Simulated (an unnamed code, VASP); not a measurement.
# ZnInGaO4 (amorphous InGaZnO4 at 6.31 g/cm^3) in two plane-wave programs

One calculation is typed for both programs; each brings its own data sets. How far apart do they land? Of the first pair: The cell is taken from a series of runs on this material, whose earlier steps may have relaxed, scaled, displaced or heated it; both programs get it as it stands.

Calculated with the unnamed code; plane waves, with VASP 6.6.1 beside it; PBE.

## 1. The structure

The cell holds 84 atoms: 12 In, 12 Ga, 12 Zn and 48 O. Its edges and angles: a = 9.969 Å, b = 9.969 Å, c = 9.969 Å, α = 90.0°, β = 90.0°, γ = 90.0°. 84 atoms (12 In, 12 Ga, 12 Zn, 48 O) packed at random and pushed apart as soft spheres at 6.31 g/cm^3; MD (Langevin at fixed volume unless said) with the MACE-MP-0b2 small potential (Batatia et al., arXiv:2401.00096), steps of 2 fs: 0.7 ps at 2600 K, 2600 to 1560 K in 0.7 ps, 1560 to 300 K in 2 ps; then atoms relaxed.

## 2. The unnamed code: single point, PBE, pair 1

The unnamed code runs on its default PAW (the set named soft_2) files.

With cell and atoms fixed, the geometry can't cause a difference; cores, projectors, grids and the points listed under the comparison can.

The input, input.yaml:

```yaml
crystal:
  lattice:
    - [9.96942, 0.0, 0.0]
    - [0.0, 9.96942, 0.0]
    - [0.0, 0.0, 9.96942]
  atoms:
    - { symbol: In, position: [0.04577, 0.41975, 0.78064] }
    - { symbol: In, position: [0.77514, 0.89077, 0.70352] }
    - { symbol: In, position: [0.83685, 0.97759, 0.37007] }
    - { symbol: In, position: [0.20805, 0.95195, 0.49485] }
    - { symbol: In, position: [0.47506, 0.1349, 0.35414] }
    - { symbol: In, position: [0.0364, 0.22785, 0.11484] }
    - { symbol: In, position: [0.76225, 0.63495, 0.35305] }
    - { symbol: In, position: [0.52421, 0.52378, 0.12186] }
    - { symbol: In, position: [0.65259, 0.1785, 0.61902] }
    - { symbol: In, position: [0.24932, 0.63839, 0.38284] }
    - { symbol: In, position: [0.74898, 0.30392, 0.25074] }
    - { symbol: In, position: [0.44619, 0.41139, 0.76521] }
    - { symbol: Ga, position: [0.92581, 0.67432, 0.84772] }
    - { symbol: Ga, position: [0.7432, 0.79778, 0.06019] }
    - { symbol: Ga, position: [0.58409, 0.04609, 0.01874] }
    - { symbol: Ga, position: [0.97687, 0.1842, 0.61967] }
    - { symbol: Ga, position: [0.25302, 0.63749, 0.69669] }
    - { symbol: Ga, position: [0.74712, 0.37723, 0.92638] }
    - { symbol: Ga, position: [0.2795, 0.38144, 0.21595] }
    - { symbol: Ga, position: [0.78412, 0.46876, 0.62339] }
    - { symbol: Ga, position: [0.45287, 0.97284, 0.7244] }
    - { symbol: Ga, position: [0.58353, 0.66126, 0.80106] }
    - { symbol: Ga, position: [0.05454, 0.87097, 0.98794] }
    - { symbol: Ga, position: [0.38583, 0.23961, 0.98772] }
    - { symbol: Zn, position: [0.27076, 0.30384, 0.5409] }
    - { symbol: Zn, position: [0.52015, 0.46776, 0.45738] }
    - { symbol: Zn, position: [0.85903, 0.09357, 0.91646] }
    - { symbol: Zn, position: [0.94882, 0.55174, 0.1326] }
    - { symbol: Zn, position: [0.19782, 0.10619, 0.77476] }
    - { symbol: Zn, position: [0.49592, 0.75036, 0.51642] }
    - { symbol: Zn, position: [0.00989, 0.40552, 0.39658] }
    - { symbol: Zn, position: [0.51948, 0.82085, 0.25289] }
    - { symbol: Zn, position: [0.27145, 0.99558, 0.18412] }
    - { symbol: Zn, position: [0.38302, 0.79892, 0.97326] }
    - { symbol: Zn, position: [0.97452, 0.73524, 0.51182] }
    - { symbol: Zn, position: [0.22056, 0.56376, 0.00783] }
    - { symbol: O, position: [0.45301, 0.96862, 0.91107] }
    - { symbol: O, position: [0.7435, 0.5013, 0.16829] }
    - { symbol: O, position: [0.15332, 0.15063, 0.57907] }
    - { symbol: O, position: [0.90207, 0.49117, 0.91891] }
    - { symbol: O, position: [0.68482, 0.13871, 0.36029] }
    - { symbol: O, position: [0.02012, 0.20166, 0.80937] }
    - { symbol: O, position: [0.8425, 0.07113, 0.57272] }
    - { symbol: O, position: [0.31295, 0.57799, 0.18798] }
    - { symbol: O, position: [0.23735, 0.43656, 0.69956] }
    - { symbol: O, position: [0.56761, 0.23053, 0.02406] }
    - { symbol: O, position: [0.93188, 0.73356, 0.05029] }
    - { symbol: O, position: [0.61014, 0.54373, 0.65818] }
    - { symbol: O, position: [0.2705, 0.93605, 0.70334] }
    - { symbol: O, position: [0.97481, 0.59377, 0.34084] }
    - { symbol: O, position: [0.75153, 0.98132, 0.04695] }
    - { symbol: O, position: [0.3774, 0.59372, 0.54979] }
    - { symbol: O, position: [0.4707, 0.35526, 0.27143] }
    - { symbol: O, position: [0.27271, 0.09732, 0.35181] }
    - { symbol: O, position: [0.10199, 0.42844, 0.11469] }
    - { symbol: O, position: [0.69275, 0.0599, 0.79857] }
    - { symbol: O, position: [0.39237, 0.65902, 0.83038] }
    - { symbol: O, position: [0.56213, 0.81845, 0.68439] }
    - { symbol: O, position: [0.36231, 0.4261, 0.98565] }
    - { symbol: O, position: [0.20888, 0.41306, 0.38832] }
    - { symbol: O, position: [0.48122, 0.0019, 0.18123] }
    - { symbol: O, position: [0.96247, 0.36568, 0.58436] }
    - { symbol: O, position: [0.12466, 0.62858, 0.85239] }
    - { symbol: O, position: [0.90825, 0.60336, 0.66997] }
    - { symbol: O, position: [0.02064, 0.04313, 0.03265] }
    - { symbol: O, position: [0.73926, 0.74093, 0.86938] }
    - { symbol: O, position: [0.25647, 0.20668, 0.11785] }
    - { symbol: O, position: [0.50925, 0.03968, 0.55524] }
    - { symbol: O, position: [0.82965, 0.25762, 0.04343] }
    - { symbol: O, position: [0.47375, 0.30986, 0.56857] }
    - { symbol: O, position: [0.15694, 0.72587, 0.55971] }
    - { symbol: O, position: [0.9732, 0.86307, 0.81187] }
    - { symbol: O, position: [0.73149, 0.43365, 0.44322] }
    - { symbol: O, position: [0.35612, 0.82765, 0.3823] }
    - { symbol: O, position: [0.55263, 0.63917, 0.34957] }
    - { symbol: O, position: [0.03011, 0.9043, 0.38982] }
    - { symbol: O, position: [0.22025, 0.8464, 0.06754] }
    - { symbol: O, position: [0.74916, 0.32273, 0.74163] }
    - { symbol: O, position: [0.78956, 0.80328, 0.51077] }
    - { symbol: O, position: [0.60041, 0.49117, 0.91627] }
    - { symbol: O, position: [0.55273, 0.73179, 0.07062] }
    - { symbol: O, position: [0.36839, 0.20415, 0.80704] }
    - { symbol: O, position: [0.9469, 0.24171, 0.30437] }
    - { symbol: O, position: [0.7374, 0.82206, 0.25195] }
kpoints:
  mp_grid: { grid: [1, 1, 1] }
hamiltonian:
  xc: pbe
scf:
  occupations: { method: fermi_dirac, width: 0.025 }
output:
  forces: true
  stress: true
  populations: true
  dos:
    method: { smearing: { sigma: 0.08 } }
    de: 0.05
    projected: { site_lists: { Ga: [Ga], In: [In], O: [O], Zn: [Zn] } }
  eigenvalues: true
  write_density: true
  write_potential: true
  volumetric_format: npy
```

On the command line:

```bash
$ dft run input.yaml --threads 4 --pin off --max-ram 8192MiB --backend cpu --events-out ev --progress --plain --runs-dir out
```

Numbers of over 12 decimals in the logs are rounded to 6 here.

What it wrote:

```text
Engine: dft, aarch64-unknown-linux-gnu
Pseudopotentials: kind: paw
Pseudopotential: In, paw, valence charge 13, recommended cutoff 420 eV (normal), In.paw
Pseudopotential: Ga, paw, valence charge 13, recommended cutoff 420 eV (normal), Ga.paw
Pseudopotential: Zn, paw, valence charge 12, recommended cutoff 420 eV (normal), Zn.paw
Pseudopotential: O, paw, valence charge 6, recommended cutoff 420 eV (normal), O.paw
Functional definition: PBE
  parameter kappa = 0.804
  parameter beta = 0.066725
  exchange = pbe_x(kappa = kappa, mu = beta*pi^2/3)
  correlation = pbe_c(beta = beta)
Crystal: 84 atoms, lattice volume = 990.854 Å³
Basis set: ecut = 420 eV, 19381 PW (Γ), exchange–correlation on 144×144×144 points (8 copies of the dense FFT grid, shifted against one another)
Bands: 456, of which v1, the nominal top of the filled ones, is band 372 counted from 1 (371 counted from 0)
Symmetry: 1 space group operations
Space group: P1 (ITA 1), of the structure as read, at distance tolerance 1.0e-4 Å
k-points: 1
Non-local potential: In, projectors of the file, l = 0: 2, l = 1: 2, l = 2: 2, l = 3: 2
Non-local potential: Ga, projectors of the file, l = 0: 2, l = 1: 2, l = 2: 3, l = 3: 1
Non-local potential: Zn, projectors of the file, l = 0: 2, l = 1: 2, l = 2: 3, l = 3: 1
Non-local potential: O, projectors of the file, l = 0: 2, l = 1: 2, l = 2: 1
PAW form: soft (Blöchl's): semilocal exchange-correlation on the pseudo side does not see the compensation charge
PAW one-centre angular grid: In, 590 points (default); XC on 64 Gauss nodes
PAW one-centre angular grid: Ga, 590 points (default); XC on 64 Gauss nodes
PAW one-centre angular grid: Zn, 590 points (default); XC on 64 Gauss nodes
PAW one-centre angular grid: O, 110 points (default); XC on 64 Gauss nodes
Initial density: superposition of atomic densities (neutral atoms: chi_scale 0, normalization atom), corrected by the library's trained network
Initial wavefunctions: pseudopotential atomic-orbital guess
Functional: x = pbe(κ = 0.804, μ = 0.219515), c = pbe(β = 0.066725)
SCF iter   1: F=—  HF=-179634.792680 eV  |F-HF|=—  |Δ(HF+E_count)|=         —  Δρ=3.05e-3  dr2=1.29e-1  ethr=1.77e-3  ⟨swp⟩=6.0  Hψ=1678  notcnv=0
preconditioner: auto → Resta (q_TF=auto, 2.601 Å⁻¹)  ε∞=5.4  [insulator: Δε(μ)=0.568 eV  Ē_g=15.347 eV  σ=0.025 eV  W_gap=1.00  n_scr=304 (ndim 8)  ℏωp=32.2 eV  f_vac=0.042  D(μ)=0.00/eV (n_scr^D=0)  ε∞_Penn≈5.4]
SCF iter   2: F=—  HF=-179634.770146 eV  |F-HF|=—  |Δ(HF+E_count)|=   2.25e-2  Δρ=1.61e-3  dr2=2.69e-2  ethr=1.73e-5  ⟨swp⟩=2.0  Hψ=891  notcnv=0  defer=76
SCF iter   3: F=—  HF=-179634.767748 eV  |F-HF|=—  |Δ(HF+E_count)|=   2.40e-3  Δρ=7.16e-4  dr2=9.92e-3  ethr=3.61e-6  ⟨swp⟩=2.0  Hψ=705  notcnv=0  defer=76
SCF iter   4: F=—  HF=-179634.766362 eV  |F-HF|=—  |Δ(HF+E_count)|=   1.39e-3  Δρ=2.71e-4  dr2=7.31e-4  ethr=1.33e-6  ⟨swp⟩=2.0  Hψ=705  notcnv=0  defer=76
SCF iter   5: F=—  HF=-179634.766368 eV  |F-HF|=—  |Δ(HF+E_count)|=   6.40e-6  Δρ=1.45e-4  dr2=2.00e-4  ethr=9.83e-8  ⟨swp⟩=2.0  Hψ=735  notcnv=0  defer=76
SCF iter   6: F=—  HF=-179634.766355 eV  |F-HF|=—  |Δ(HF+E_count)|=   1.31e-5  Δρ=4.72e-5  dr2=2.14e-5  ethr=2.69e-8  ⟨swp⟩=2.0  Hψ=735  notcnv=0  defer=76
SCF iter   7: F=—  HF=-179634.767496 eV  |F-HF|=—  |Δ(HF+E_count)|=   1.14e-3  Δρ=2.65e-5  dr2=6.42e-6  ethr=2.88e-9  ⟨swp⟩=2.0  Hψ=752  notcnv=0  defer=76
SCF iter   8: F=—  HF=-179634.767497 eV  |F-HF|=—  |Δ(HF+E_count)|=   1.55e-6  Δρ=8.49e-6  dr2=8.22e-7  ethr=8.62e-10  ⟨swp⟩=2.0  Hψ=752  notcnv=0  defer=76
SCF iter   9: F=—  HF=-179634.767498 eV  |F-HF|=—  |Δ(HF+E_count)|=   7.16e-7  Δρ=7.11e-6  dr2=4.25e-7  ethr=1.10e-10  ⟨swp⟩=2.0  Hψ=753  notcnv=0  defer=76
SCF iter  10: F=-179634.767498 eV  HF=-179634.767498 eV  |F-HF|=1.35e-8  |Δ(HF+E_count)|=   3.58e-9  Δρ=2.21e-6  dr2=4.95e-8  ethr=1.34e-11  ⟨swp⟩=13.0  Hψ=3610  notcnv=0
SCF 1 converged in 10 iterations: F = -179634.767498 eV  dr2 = 4.95e-8
  greatest PAW one-centre occupation: 0.998 electrons in one spin orbital (limit 2), on the Ga atom at site 12 (counted from 0), in its partial waves of l = 2
SCF converged after 10 iterations
Free energy (F): -179634.767498 eV
Harris-Foulkes:  -179634.767498 eV  (|F-HF|=1.35e-8)
Internal energy: -179634.767436 eV  (E = F + TS)
E sigma→0 (E₀):  -179634.767467 eV
Entropy (-TS):   -0.000062 eV (-0.001 meV/atom)
Fermi energy:    8.850127 eV
--- Per-component energies (eV) ---
  E_band       = 119.433083
  E_kinetic    = 14322.459182
  E_local      = -72292.852327  (includes V_loc(G=0)·N_el)
  E_nonlocal   = 19389.943360
  E_hartree    = 30549.306419
  E_xc         = -8552.218096
  E_vxc        = -6979.278008  (∫ρ·V_xc dr)
  E_paw        = -103473.605126  (= ΣΔE_a)
  E_vpaw       = -15419.551840  (= ΣTr[D̂ρ^β])
  E_aug_tail   = 0.111090  (compensation charges beyond the density's cutoff)
  E_ewald      = -59577.911938
[...]
atom  43  O     -0.00526203    -0.00266855    -0.00473349
  atom  44  O     -0.00193721    -0.00833495    -0.00219367
  atom  45  O     -0.00654911    -0.00514319     0.01115452
  atom  46  O      0.00027300     0.00664170    -0.00179204
  atom  47  O     -0.00172950     0.00646375    -0.00137314
  atom  48  O     -0.00585622    -0.01418781    -0.00293027
  atom  49  O     -0.00183770     0.00693795    -0.00629843
  atom  50  O      0.00823051     0.01118765    -0.00470169
  atom  51  O      0.00200288    -0.00310541    -0.00047044
  atom  52  O     -0.00104634     0.00769954     0.00984099
  atom  53  O     -0.00842150     0.00091197    -0.00932994
  atom  54  O     -0.00222141     0.00058028     0.01015669
  atom  55  O     -0.00965743     0.00400191     0.00209330
  atom  56  O      0.00646170    -0.00169352    -0.00796733
  atom  57  O      0.00469918    -0.00861615    -0.00640127
  atom  58  O     -0.00578031     0.00280241     0.00350165
  atom  59  O     -0.01129245     0.00878425     0.00841394
  atom  60  O      0.00410769     0.00493851     0.00776169
  atom  61  O      0.00404964    -0.00496034    -0.00439234
  atom  62  O      0.00154173    -0.00162384     0.01462063
  atom  63  O      0.00745964     0.00221835     0.00098981
  atom  64  O      0.00168194     0.00614417     0.00264942
  atom  65  O      0.00243328    -0.00460000     0.01230285
  atom  66  O      0.00570224    -0.00031535    -0.00712617
[...]
atom  77  O     -0.00503917     0.00030300     0.00618273
  atom  78  O      0.00546849     0.00843516    -0.00271166
  atom  79  O     -0.01467922    -0.01083794    -0.00076290
  atom  80  O     -0.01706141    -0.02216253     0.00305032
  atom  81  O     -0.00981063     0.00582131    -0.00894136
  atom  82  O      0.01124939     0.01182503    -0.01007202
  atom  83  O      0.00036929     0.00309409    -0.00261695
  atom  84  O      0.01613727     0.01256970    -0.00486308
  max |Σ_I F_I| component: 3.14e-5 eV/Å
--- Stress (GPa, compression-positive) ---
        5.766024      -0.428890      -1.091668
       -0.428890       6.592372      -1.988048
       -1.091668      -1.988048       4.039996
  P = ⅓ Tr σ = 5.4661 GPa (54.661 kbar)
--- Band table (eV) ---
  k-point 0: bands = [... 368 lower, 8.2108, 8.3110, 8.4235, 8.6062, 9.0941, 11.6136, 11.7786, 11.8490, ... 80 higher]
--- Löwdin populations: 84 sites ---
  site symbol       q [e]
     0     In     11.8486
     1     In     11.8792
     2     In     11.8301
     3     In     11.9046
     4     In     11.9349
     5     In     11.8879
     6     In     12.0102
     7     In     11.8848
     8     In     11.8367
     9     In     11.9237
    10     In     11.8852
    11     In     11.8456
    12     Ga     12.0711
    13     Ga     12.0360
    14     Ga     12.0664
    15     Ga     12.0861
    16     Ga     12.0547
    17     Ga     12.0460
    18     Ga     12.1098
    19     Ga     12.0915
    20     Ga     12.0976
    21     Ga     12.0663
    22     Ga     12.0665
    23     Ga     12.0877
[...]
76      O      6.9475
    77      O      6.6877
    78      O      6.8309
    79      O      6.6574
    80      O      6.8924
    81      O      6.8077
    82      O      6.8596
    83      O      6.7661
  spilling = 0.004761 (of n_electrons = 744.000000)
```

Run time: 23 s. Hardware: 4 threads of Arm Neoverse V2, shared host; peak memory 1.6 GiB.

In the SCF lines HF is the Harris–Foulkes energy and dr2 the Hartree energy of the density residual, in eV; the loop may stop once dr2 is under the threshold and the program's other checks hold. Hψ counts applications of the Hamiltonian.

## 3. VASP: single point, PBE, pair 1

The same cell, functional, mesh and smearing now go to VASP, with its own data sets.

Lines of VASP's logs that name or quote its potential files are left out.

The input, INCAR:

```
SYSTEM = ZnInGaO4
PREC = Accurate
ENCUT = 600
EDIFF = 1E-06
NELM = 120
ISMEAR = -1
SIGMA = 0.025
LREAL = Auto
ALGO = Normal
GGA = PE
NBANDS = 432
LORBIT = 11
LWAVE = .FALSE.
LCHARG = .FALSE.
ISIF = 2
LASPH = .TRUE.
GGA_COMPAT = .FALSE.
EFERMI = MIDGAP
NCORE = 2
```

The input, POSCAR:

```
ZnInGaO4
1.0
    9.9694200000      0.0000000000      0.0000000000
    0.0000000000      9.9694200000      0.0000000000
    0.0000000000      0.0000000000      9.9694200000
In Ga Zn O
12 12 12 48
Direct
    0.0457700000      0.4197500000      0.7806400000
    0.7751400000      0.8907700000      0.7035200000
    0.8368500000      0.9775900000      0.3700700000
    0.2080500000      0.9519500000      0.4948500000
    0.4750600000      0.1349000000      0.3541400000
    0.0364000000      0.2278500000      0.1148400000
    0.7622500000      0.6349500000      0.3530500000
    0.5242100000      0.5237800000      0.1218600000
    0.6525900000      0.1785000000      0.6190200000
    0.2493200000      0.6383900000      0.3828400000
    0.7489800000      0.3039200000      0.2507400000
    0.4461900000      0.4113900000      0.7652100000
    0.9258100000      0.6743200000      0.8477200000
    0.7432000000      0.7977800000      0.0601900000
    0.5840900000      0.0460900000      0.0187400000
    0.9768700000      0.1842000000      0.6196700000
    0.2530200000      0.6374900000      0.6966900000
    0.7471200000      0.3772300000      0.9263800000
    0.2795000000      0.3814400000      0.2159500000
    0.7841200000      0.4687600000      0.6233900000
    0.4528700000      0.9728400000      0.7244000000
    0.5835300000      0.6612600000      0.8010600000
    0.0545400000      0.8709700000      0.9879400000
    0.3858300000      0.2396100000      0.9877200000
    0.2707600000      0.3038400000      0.5409000000
    0.5201500000      0.4677600000      0.4573800000
    0.8590300000      0.0935700000      0.9164600000
    0.9488200000      0.5517400000      0.1326000000
    0.1978200000      0.1061900000      0.7747600000
    0.4959200000      0.7503600000      0.5164200000
    0.0098900000      0.4055200000      0.3965800000
    0.5194800000      0.8208500000      0.2528900000
    0.2714500000      0.9955800000      0.1841200000
    0.3830200000      0.7989200000      0.9732600000
    0.9745200000      0.7352400000      0.5118200000
    0.2205600000      0.5637600000      0.0078300000
    0.4530100000      0.9686200000      0.9110700000
    0.7435000000      0.5013000000      0.1682900000
    0.1533200000      0.1506300000      0.5790700000
    0.9020700000      0.4911700000      0.9189100000
    0.6848200000      0.1387100000      0.3602900000
    0.0201200000      0.2016600000      0.8093700000
    0.8425000000      0.0711300000      0.5727200000
    0.3129500000      0.5779900000      0.1879800000
    0.2373500000      0.4365600000      0.6995600000
    0.5676100000      0.2305300000      0.0240600000
    0.9318800000      0.7335600000      0.0502900000
    0.6101400000      0.5437300000      0.6581800000
    0.2705000000      0.9360500000      0.7033400000
    0.9748100000      0.5937700000      0.3408400000
    0.7515300000      0.9813200000      0.0469500000
    0.3774000000      0.5937200000      0.5497900000
    0.4707000000      0.3552600000      0.2714300000
    0.2727100000      0.0973200000      0.3518100000
    0.1019900000      0.4284400000      0.1146900000
    0.6927500000      0.0599000000      0.7985700000
    0.3923700000      0.6590200000      0.8303800000
    0.5621300000      0.8184500000      0.6843900000
    0.3623100000      0.4261000000      0.9856500000
    0.2088800000      0.4130600000      0.3883200000
    0.4812200000      0.0019000000      0.1812300000
    0.9624700000      0.3656800000      0.5843600000
    0.1246600000      0.6285800000      0.8523900000
    0.9082500000      0.6033600000      0.6699700000
    0.0206400000      0.0431300000      0.0326500000
    0.7392600000      0.7409300000      0.8693800000
    0.2564700000      0.2066800000      0.1178500000
    0.5092500000      0.0396800000      0.5552400000
    0.8296500000      0.2576200000      0.0434300000
    0.4737500000      0.3098600000      0.5685700000
    0.1569400000      0.7258700000      0.5597100000
    0.9732000000      0.8630700000      0.8118700000
    0.7314900000      0.4336500000      0.4432200000
    0.3561200000      0.8276500000      0.3823000000
    0.5526300000      0.6391700000      0.3495700000
    0.0301100000      0.9043000000      0.3898200000
    0.2202500000      0.8464000000      0.0675400000
    0.7491600000      0.3227300000      0.7416300000
    0.7895600000      0.8032800000      0.5107700000
    0.6004100000      0.4911700000      0.9162700000
    0.5527300000      0.7317900000      0.0706200000
    0.3683900000      0.2041500000      0.8070400000
    0.9469000000      0.2417100000      0.3043700000
    0.7374000000      0.8220600000      0.2519500000
```

The input, KPOINTS:

```
Automatic mesh
0
Gamma
1 1 1
0 0 0
```

The projector-augmented-wave data sets are In_d, Ga_d, Zn and O (PBE family, release 64).

On the command line:

```bash
$ mpirun -np 8 vasp_gam
```

What it wrote:

```text
[banner, memory and clock lines left out]
running    8 mpi-ranks, on    1 nodes
[...]
LDA part: xc-table for (Slater+PW92), standard interpolation
 POSCAR, INCAR and KPOINTS ok, starting setup
[...]
entering main loop
       N       E                     dE             d eps       ncg     rms          rms(c)
DAV:   1     0.202830700788E+05    0.20283E+05   -0.32184E+05   864   0.348E+03
DAV:   2     0.526649979366E+04   -0.15017E+05   -0.14262E+05   864   0.106E+03
DAV:   3     0.473910598176E+03   -0.47926E+04   -0.45538E+04   992   0.425E+02
DAV:   4    -0.419622280395E+03   -0.89353E+03   -0.85963E+03  1024   0.185E+02
[...]
DAV:  19    -0.435421941824E+03   -0.78358E-05   -0.22417E-04  1336   0.856E-02    0.254E-02
DAV:  20    -0.435421945236E+03   -0.34119E-05   -0.50249E-05  1288   0.247E-02    0.243E-02
DAV:  21    -0.435421945044E+03    0.19150E-06   -0.75059E-06   920   0.232E-02
   1 F= -.43542195E+03 E0= -.43542190E+03  d E =-.993212E-04
```

Parts of OUTCAR (step 3):

```text
  FREE ENERGIE OF THE ION-ELECTRON SYSTEM (eV)
  ---------------------------------------------------
  free  energy   TOTEN  =      -435.4219450440 eV

  energy  without entropy=     -435.4218457228  energy(sigma->0) =     -435.42189538

[... 1 further part left out ...]
```

The run ends at a pressure of 5.94 GPa, with forces up to 0.094 eV/Å.

[end of part 1 of 3]

[Lines on the potential files, build, host, timing and source positions are cut from VASP's logs without a mark.]

[Logs are printed without paths, hosts, clocks, repeated set-up lines and the standing remarks that a program may print on its own settings, such as how far it seeks lower states.]

[Hosts, paths, dates, database ids (printed as entryN), source tags and the programs' standing remarks are cut or masked in the printed files.]

[VASP runs that did not converge can be left out without a line of their own.]
